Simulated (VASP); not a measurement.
# K2GaF6 (a cell with a defect): single point with PBE

K2GaF6 (a cell with a defect):

```
K Ga F
1.0
     0.00000    4.40037    4.40037
     4.40037    0.00000    4.40037
     4.40037    4.40037    0.00000
K Ga F
2 1 6
Direct
  0.21338 0.22936 0.27533
  0.11541 0.95216 0.94619
  0.51055 0.50188 0.49501
  0.75457 0.44246 0.17020
  0.24783 0.77195 0.33764
  0.26721 0.55719 0.82026
  0.75909 0.23999 0.67467
  0.37806 0.24901 0.56408
  0.64234 0.76855 0.40099
```

| Item | Value |
| --- | --- |
| Program | VASP 6.6.1 |
| Task | single point |
| Functional | PBE |
| Potentials or basis | VASP PAW PBE potentials, release 64 (K_sv, Ga_d, F) |
| Cutoff | 520 eV |
| k mesh | 3 × 3 × 3 |
| Occupations | gaussian, width 0.1 eV |
| Spin | no spin polarisation |
| Dipole correction | no |
| Further INCAR settings | ALGO = Normal; EDIFF = 1e-06; NBANDS = 46 |

```
Pressure               : 1.7 GPa
Largest force          : 0.503 eV/Å
Band gap on the k mesh : none (metal or under the smearing width)
```

Forces on the atoms (eV/Å):
```
K   -0.061  0.061  0.075
K    0.303 -0.319 -0.244
Ga  -0.026  0.037  0.005
F   -0.163  0.070 -0.004
F   -0.067 -0.059  0.026
F    0.089  0.024  0.062
F   -0.021  0.126  0.042
F    0.005  0.080 -0.113
F   -0.058 -0.019  0.152
```

Stress tensor (GPa, compression positive):
```
 1.61  0.86  0.48
 0.86  1.76 -0.71
 0.48 -0.71  1.68
```

Levels at points of the mesh, in eV from the Fermi level:
| k point | band 33 | band 34 | band 35 | band 36 | band 37 | band 38 | band 39 | band 40 | band 41 | band 42 |
| --- | --- | --- | --- | --- | --- | --- | --- | --- | --- | --- |
| (0.00, 0.00, 0.00) | -0.38 | -0.37 | -0.19 | -0.11 | -0.05 | 6.49 | 9.88 | 10.60 | 10.70 | 10.95 |

Run time: 2.6 min on 1 thread of Intel(R) Xeon(R) 6975P-C (Granite Rapids), on a shared host, peak memory 0.34 GiB.

Caveat: the k mesh is coarse (spacing up to 0.41 Å⁻¹), so the values aren't converged; an odd number of electrons without spin polarisation forces a metal; a magnetic or distorted state may lie lower.
